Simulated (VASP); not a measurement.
Input of a VASP 6.6.1 run:

File INCAR:

```
PREC     = Accurate       # precision mode
ENCUT    = 600            # plane-wave cutoff, eV
EDIFF    = 1E-6           # SCF threshold, eV
ISMEAR   = 1              # smearing method
SIGMA    = 0.1            # smearing width, eV
LREAL    = False          # projectors in reciprocal space
LASPH    = True           # aspherical terms in the spheres
NELM     = 80             # most SCF steps
ALGO     = Normal         # electronic algorithm
ISIF     = 3              # what is computed and relaxed
LWAVE    = False          # write WAVECAR
LCHARG   = False          # write CHGCAR
GGA      = PE             # functional
IBRION   = 2              # ionic algorithm
NSW      = 90             # ionic steps
EDIFFG   = -0.01          # ionic threshold
```

Contents of KPOINTS:

```
regular mesh
0
Gamma
  12 12 12
```

The input POSCAR:

```
LaS
1.0
    0.0000000000      2.9270000000      2.9270000000
    2.9270000000      0.0000000000      2.9270000000
    2.9270000000      2.9270000000      0.0000000000
La S
1 1
Direct
    0.0000000000      0.0000000000      0.0000000000
    0.5000000000      0.5000000000      0.5000000000
```

Potentials or basis: VASP PAW PBE potentials, release 64 (La, S).

Command:

```console
$ cat potpaw_PBE.64/La/POTCAR potpaw_PBE.64/S/POTCAR > POTCAR
$ mpirun -np 1 vasp_std > vasp.out
```

Problem. Estimate the relaxed volume.

Solution. 25.38 Å³/atom.

Problem. What does it give for the relaxed cell?

Solution. a = 4.156 Å, b = 4.156 Å, c = 4.156 Å, α = 60.00°, β = 60.00°, γ = 60.00°.

Problem. Predict the space group after relaxing (to 0.05 Å).

Solution. Fm-3m (No. 225).

Step by step:
```csv
step,energy change (eV),largest force (eV/Å),pressure (GPa),volume (Å³)
1,0.0000,0.0000,1.01,50.15
2,-0.0005,0.0000,-0.83,51.30
3,-0.0019,0.0000,0.01,50.77
```

Spin-orbit coupling is left out, which matters for the levels of La. PBE usually gives volumes a little too large and moduli too small.

Time and hardware: the PBE cell relaxation behind this (2 atoms in its input) took 1.8 min of wall time on one MPI rank of Intel Xeon Platinum 8488C (Sapphire Rapids). The host was shared, so the time is rough.
